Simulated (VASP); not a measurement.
# CsLuS2 (R-3m) in VASP: single point with PBEsol

Aim: the single point of CsLuS2 with PBEsol.

All numbers are computed with VASP 6.6.1; they aren't measurements. Logs are shortened: lines on timing, memory, paths and dates and some standing lists are left out, and cuts for length are marked.

**1. The cell of the first run**

It takes space group R-3m (No. 166, trigonal). Conventional cell: a = 3.951 Å, b = 3.951 Å, c = 23.722 Å, α = 90.00°, β = 90.00°, γ = 120.00°. Cs (site symmetry -3m) has 6 S at 3.40 Å and 6 Cs at 3.95 Å and 6 Lu at 4.56 Å within 4.6 Å. Within 3.6 Å of Lu (site symmetry -3m) lie 6 S at 2.69 Å. S (site symmetry 3m) has 3 Lu at 2.69 Å and 3 Cs at 3.40 Å and 3 S at 3.66 Å within 3.7 Å.

**2. Single point, PBEsol**

INCAR reads:

```
SYSTEM = CsLuS2
  PREC = Accurate
  ENCUT = 520
  EDIFF = 1E-7
  ISMEAR = -1
  SIGMA = 0.05
  LREAL = .False.
  LASPH = .True.
  NELM = 100
  ALGO = Normal
  ISIF = 2
  LWAVE = .False.
  LCHARG = .False.
  GGA = PS
  NBANDS = 31
```

KPOINTS reads:

```
Automatic mesh
0
Gamma
  10 10 10
  0 0 0
```

POSCAR reads:

```
CsLuS2
1.0
    1.9755605900      1.1405904384      7.9074592761
   -1.9755605900      1.1405904384      7.9074592761
    0.0000000000     -2.2811808769      7.9074592761
Cs Lu S
1 1 2
Direct
    0.0000000000      0.0000000000      0.0000000000
    0.5000000000      0.5000000000      0.5000000000
    0.7730060764      0.7730060764      0.7730060764
    0.2269939236      0.2269939236      0.2269939236
```

Potentials or basis: VASP PAW PBE potentials, release 64 (Cs_sv, Lu, S).

The run is started by

```
$ cat potpaw_PBE.64/Cs_sv/POTCAR potpaw_PBE.64/Lu/POTCAR potpaw_PBE.64/S/POTCAR > POTCAR
$ mpirun -np 1 vasp_std > vasp.out
```

OUTCAR:

```text
SYSTEM = CsLuS2
   PREC = Accurate
   ENCUT = 520
   EDIFF = 1E-7
   ISMEAR = -1
   LREAL = .False.
   LASPH = .True.
   NELM = 100
   ISIF = 2
   GGA = PS

 ion  position               nearest neighbor table
   1  0.000  0.000  0.000-
   2  0.500  0.500  0.500-   4 2.69   4 2.69   3 2.69   3 2.69   4 2.69   3 2.69
   3  0.773  0.773  0.773-   2 2.69   2 2.69   2 2.69
   4  0.227  0.227  0.227-   2 2.69   2 2.69   2 2.69

  LATTYP: Found a trigonal (rhomboedric) cell.
 ALAT       =     8.2299269982
 COS(alpha) =     0.8847558902

  Lattice vectors:

 A1 = (   1.9755605900,   1.1405904384,   7.9074592761)
 A2 = (  -1.9755605900,   1.1405904384,   7.9074592761)
 A3 = (   0.0000000000,  -2.2811808769,   7.9074592761)

Analysis of symmetry for initial positions (statically):
=====================================================================
 Subroutine PRICEL returns:
 Original cell was already a primitive cell.

 Routine SETGRP: Setting up the symmetry group for a
 trigonal (rhombohedral) supercell.

 Subroutine GETGRP returns: Found 12 space group operations
 (whereof 12 operations were pure point group operations)
 out of a pool of 12 trial point group operations.

The static configuration has the point symmetry D_3d.

Analysis of symmetry for dynamics (positions and initial velocities):
=====================================================================
 Subroutine PRICEL returns:
 Original cell was already a primitive cell.

 Routine SETGRP: Setting up the symmetry group for a
 trigonal (rhombohedral) supercell.

 Subroutine GETGRP returns: Found 12 space group operations
 (whereof 12 operations were pure point group operations)
 out of a pool of 12 trial point group operations.

The dynamic configuration has the point symmetry D_3d.

 Subroutine INISYM returns: Found 12 space group operations
 (whereof 12 operations are pure point group operations),
 and found     1 'primitive' translations

----------------------------------------------------------------------------------------

                                     Primitive cell

  volume of cell :     106.9075

  direct lattice vectors                    reciprocal lattice vectors
     1.975560590  1.140590438  7.907459276     0.253092718  0.146123149  0.042154290
    -1.975560590  1.140590438  7.907459276    -0.253092718  0.146123149  0.042154290
     0.000000000 -2.281180877  7.907459276     0.000000000 -0.292246298  0.042154290

  length of vectors
     8.229926998  8.229926998  8.229926998     0.295270864  0.295270864  0.295270864

  position of ions in fractional coordinates (direct lattice)
     0.000000000  0.000000000  0.000000000
     0.500000000  0.500000000  0.500000000
     0.773006076  0.773006076  0.773006076
     0.226993924  0.226993924  0.226993924

  ion indices of the primitive-cell ions
   primitive index   ion index
                 1           1
                 2           2
                 3           3
                 4           4

----------------------------------------------------------------------------------------

 KPOINTS: Automatic mesh

Automatic generation of k-mesh.
 Grid dimensions read from file:
 generate k-points for:   10   10   10

 Generating k-lattice:

  Cartesian coordinates                     Fractional coordinates (reciprocal lattice)
     0.025309272  0.014612315  0.004215429     0.100000000  0.000000000  0.000000000
    -0.025309272  0.014612315  0.004215429     0.000000000  0.100000000  0.000000000
     0.000000000 -0.029224630  0.004215429    -0.000000000 -0.000000000  0.100000000

  Length of vectors
     0.029527086  0.029527086  0.029527086

  Shift w.r.t. Gamma in fractional coordinates (k-lattice)
     0.000000000  0.000000000  0.000000000

 Subroutine IBZKPT returns following result:
 ===========================================

 Found    116 irreducible k-points:

 Following reciprocal coordinates:
            Coordinates               Weight
  0.000000  0.000000  0.000000      1.000000
  0.100000  0.000000  0.000000      6.000000
  0.200000  0.000000  0.000000      6.000000
  0.300000  0.000000 -0.000000      6.000000
  0.400000  0.000000  0.000000      6.000000
  0.500000  0.000000 -0.000000      3.000000
[... 16 lines left out ...]
  0.300000  0.300000 -0.000000      6.000000
  0.400000  0.300000  0.000000     12.000000
 [... further k-points ...]
   k-points           NKPTS =    116   k-points in BZ     NKDIM =    116   number of bands    NBANDS=     31
   number of dos      NEDOS =    301   number of ions     NIONS =      4
   total plane-waves  NPLWV = 262144
   dimension x,y,z NGX =    64 NGY =   64 NGZ =   64
   dimension x,y,z NGXF=   128 NGYF=  128 NGZF=  128
   ions per type =               1   1   2
   NGX,Y,Z   is equivalent  to a cutoff of  12.93, 12.93, 12.93 a.u.
   NGXF,Y,Z  is equivalent  to a cutoff of  25.86, 25.86, 25.86 a.u.
 SYSTEM =  CsLuS2
   PREC   = accura    normal or accurate (medium, high low for compatibility)
   ISTART =      0    job   : 0-new  1-cont  2-samecut
   ICHARG =      2    charge: 1-file 2-atom 10-const
   ISPIN  =      1    spin polarized calculation?
   LNONCOLLINEAR =      F non collinear calculations
   LSORBIT =      F    spin-orbit coupling
   LASPH  =      T    aspherical Exc in radial PAW
   ENCUT  =  520.0 eV  38.22 Ry    6.18 a.u.  15.30 15.30 15.30*2*pi/ulx,y,z
   NELM   =    100;   NELMIN=  2; NELMDL= -5     # of ELM steps
   EDIFF  = 0.1E-06   stopping-criterion for ELM
   LREAL  =      F    real-space projection
   EDIFFG = 0.1E-05   stopping-criterion for IOM
   NSW    =      0    number of steps for IOM
   IBRION =     -1    ionic relax: 0-MD 1-quasi-New 2-CG
   NFREE  =      0    steps in history (QN), initial steepest desc. (CG)
   ISIF   =      2    stress and relaxation
   ISYM   =      2    0-nonsym 1-usesym 2-fastsym
   POTIM  = 0.5000    time-step for ionic-motion
   TEBEG  =    0.0;   TEEND  =   0.0 temperature during run
   PSTRESS=    0.0 pullay stress
   NELECT =      46.0000    total number of electrons
   NUPDOWN=      -1.0000    fix difference up-down
   EMIN   =  10.00;   EMAX   =-10.00  energy-range for DOS
   EFERMI =   0.00;   METHOD = LEGACY
   ISMEAR =    -1;   SIGMA  =   0.05  broadening in eV -4-tet -1-fermi 0-gaus
   EFERMI_NEDOS =   21; number of points for ismear=-14 and -15
   IALGO  =     38    algorithm
   IMIX   =      4    mixing-type and parameters
     AMIX     =   0.40;   BMIX     =  1.00
     AMIX_MAG =   1.60;   BMIX_MAG =  1.00
  volume/ion in A,a.u.               =      26.73       180.36
  Fermi-wavevector in a.u.,A,eV,Ry     =   1.235923  2.335555 20.782969  1.527505
  Thomas-Fermi vector in A             =   2.370552
   LORBIT       =      0    0 simple, 1 ext, 2 COOP (PROOUT), +10 PAW based schemes
   GGA     = PS    functional components
   LHFCALC =     F    Hartree Fock is set to
   AEXX    =    0.0000 exact exchange contribution
   IVDW    =     0    specifies the selected vdW correction
   LEPSILON=     F    determine dielectric tensor
   LRPA    =     F    only Hartree local field effects (RPA)
 non-spin polarized calculation
  energy-cutoff  :      520.00
  volume of cell :      106.91
 maximum number of plane-waves:      2916
 NGX is ok and might be reduce to    64
   NGX = 31   NGY = 31   NGZ = 31

 number of electron      45.9999996 magnetization

 Free energy of the ion-electron system (eV)
  ---------------------------------------------------
  ext. energy  EPLUGINS =         0.00000000
  ---------------------------------------------------
  free energy    TOTEN  =       -21.98985162 eV

  energy without entropy =      -21.98985162  energy(sigma->0) =      -21.98985162

 E-fermi :   3.3530     XC(G=0):  -9.7400

 val. band max:        2.4320907416   @ k =   0.0000   0.0000   0.0000
 cond. band min:       4.2558680829   @ k =   0.5000   0.5000  -0.0000
 fundamental gap:      1.8237773413
 Fermi energy:         3.3530283932

 k-point     1 :       0.0000    0.0000    0.0000
  band No.  band energies     occupation
      1     -52.4834      2.00000
      2     -23.2284      2.00000
      3     -23.1106      2.00000
      4     -23.1106      2.00000
      5     -18.8351      2.00000
      6      -9.3551      2.00000
[... 23 lines left out ...]
     30       7.8537      0.00000
     31       8.2578      0.00000

 k-point     2 :       0.1000    0.0000    0.0000
  band No.  band energies     occupation
      1     -52.4831      2.00000
      2     -23.2257      2.00000
      3     -23.1238      2.00000
      4     -23.1134      2.00000
      5     -18.8135      2.00000
      6      -9.2870      2.00000
[... 23 lines left out ...]
     30       8.2098      0.00000
     31       8.7325      0.00000

 k-point     3 :       0.2000    0.0000    0.0000
  band No.  band energies     occupation
      1     -52.4823      2.00000
      2     -23.2187      2.00000
      3     -23.1578      2.00000
      4     -23.1208      2.00000
      5     -18.7559      2.00000
      6      -9.1020      2.00000
[... 23 lines left out ...]
     30       8.2522      0.00000
     31       8.9116      0.00000

 k-point     4 :       0.3000    0.0000   -0.0000
  band No.  band energies     occupation
      1     -52.4813      2.00000
      2     -23.2112      2.00000
      3     -23.1983      2.00000
      4     -23.1299      2.00000
      5     -18.6828      2.00000
      6      -8.8722      2.00000
[... 23 lines left out ...]
     30       8.7549      0.00000
     31       8.9291      0.00000

 k-point     5 :       0.4000    0.0000    0.0000
  band No.  band energies     occupation
      1     -52.4805      2.00000
      2     -23.2339      2.00000
      3     -23.2018      2.00000
      4     -23.1373      2.00000
      5     -18.6221      2.00000
      6      -8.7558      2.00000
[... 23 lines left out ...]
     30       9.2678      0.00000
     31       9.7667      0.00000
[... 542 lines left out ...]
     30       8.7425      0.00000
     31       8.8915      0.00000

 k-point    22 :      -0.2000    0.2000    0.0000
  band No.  band energies     occupation
      1     -52.4809      2.00000
      2     -23.2063      2.00000
      3     -23.2060      2.00000
      4     -23.1467      2.00000
      5     -18.6484      2.00000
      6      -8.7584      2.00000
[... 23 lines left out ...]
     30       8.5592      0.00000
     31       8.8990      0.00000

 k-point    23 :       0.3000    0.3000   -0.0000
  band No.  band energies     occupation
      1     -52.4813      2.00000
      2     -23.2112      2.00000
      3     -23.1983      2.00000
      4     -23.1299      2.00000
      5     -18.6828      2.00000
      6      -8.9279      2.00000
[... 23 lines left out ...]
     30       8.9580      0.00000
     31       8.9583      0.00000

 k-point    24 :       0.4000    0.3000    0.0000
  band No.  band energies     occupation
      1     -52.4808      2.00000
      2     -23.2181      2.00000
      3     -23.2039      2.00000
      4     -23.1408      2.00000
      5     -18.6411      2.00000
      6      -8.7838      2.00000
[... 23 lines left out ...]
     30       8.7890      0.00000
     31       9.2791      0.00000

 [... further k-points ...]
[... 5 lines left out ...]
  --------------------------------------------------------------------------------------
  -------------------------------------------------------------------------------------
  Total        0.1246989      0.1246989      0.1133533      0.0000000     -0.0000000      0.0000000
  in kB        1.8688094      1.8688094      1.6987769      0.0000000     -0.0000000      0.0000000
  external PRESSURE =       1.8121319 kB  Pullay stress =       0.0000000 kB

 VOLUME and BASIS-vectors are now :
 -----------------------------------------------------------------------------
  energy-cutoff  :      520.00
  volume of cell :      106.91
      direct lattice vectors                 reciprocal lattice vectors
     1.975560590  1.140590438  7.907459276     0.253092718  0.146123149  0.042154290
    -1.975560590  1.140590438  7.907459276    -0.253092718  0.146123149  0.042154290
     0.000000000 -2.281180877  7.907459276     0.000000000 -0.292246298  0.042154290

 POSITION                                       TOTAL-FORCE (eV/Angst)
 -----------------------------------------------------------------------------------
      0.00000      0.00000      0.00000         0.000000      0.000000      0.000000
      0.00000     -0.00000     11.86119         0.000000     -0.000000      0.000000
      0.00000     -0.00000     18.33754         0.000000      0.000000     -0.018441
      0.00000     -0.00000      5.38484         0.000000     -0.000000      0.018441
 -----------------------------------------------------------------------------------
    total drift:                                0.000000      0.000000      0.000000

  FREE ENERGIE OF THE ION-ELECTRON SYSTEM (eV)
  ---------------------------------------------------
  free  energy   TOTEN  =       -21.9898516190 eV

  energy  without entropy=      -21.9898516185  energy(sigma->0) =      -21.98985162
```

Wall time 23 min (1 thread of AMD EPYC 7R13 (Zen 3), shared host); peak memory 0.8 GiB.

What came out:

| Item | Value |
| --- | --- |
| Free energy | -21.9899 eV |
| Pressure | 0.2 GPa |
| Largest force | 0.018 eV/Å |
| Band gap on the k mesh | 1.82 eV (least direct gap 2.54 eV) |

Forces in eV/Å, atoms in the order of the input:
```
Cs   0.000  0.000  0.000
Lu   0.000  0.000  0.000
S    0.000  0.000 -0.018
S    0.000  0.000  0.018
```

Levels at points of the mesh, in eV from the valence-band top:
```tsv
k point	band 21	band 22	band 23	band 24	band 25	band 26
(0.00, 0.00, 0.00)	-0.11	0.00	0.00	2.73	3.61	3.63
(0.50, 0.00, 0.00)	-1.33	-1.30	-0.98	2.58	2.99	5.03
(0.50, 0.50, 0.00)	-1.63	-0.82	-0.72	1.82	4.04	5.06
(0.50, 0.50, 0.50)	-0.95	-0.10	-0.10	3.13	3.68	3.72
```

Caveat: the PAW data sets were made with another functional, which shifts forces and pressure a little; spin-orbit coupling is left out, which moves the levels of the heavy elements. A k mesh can miss the band edges.
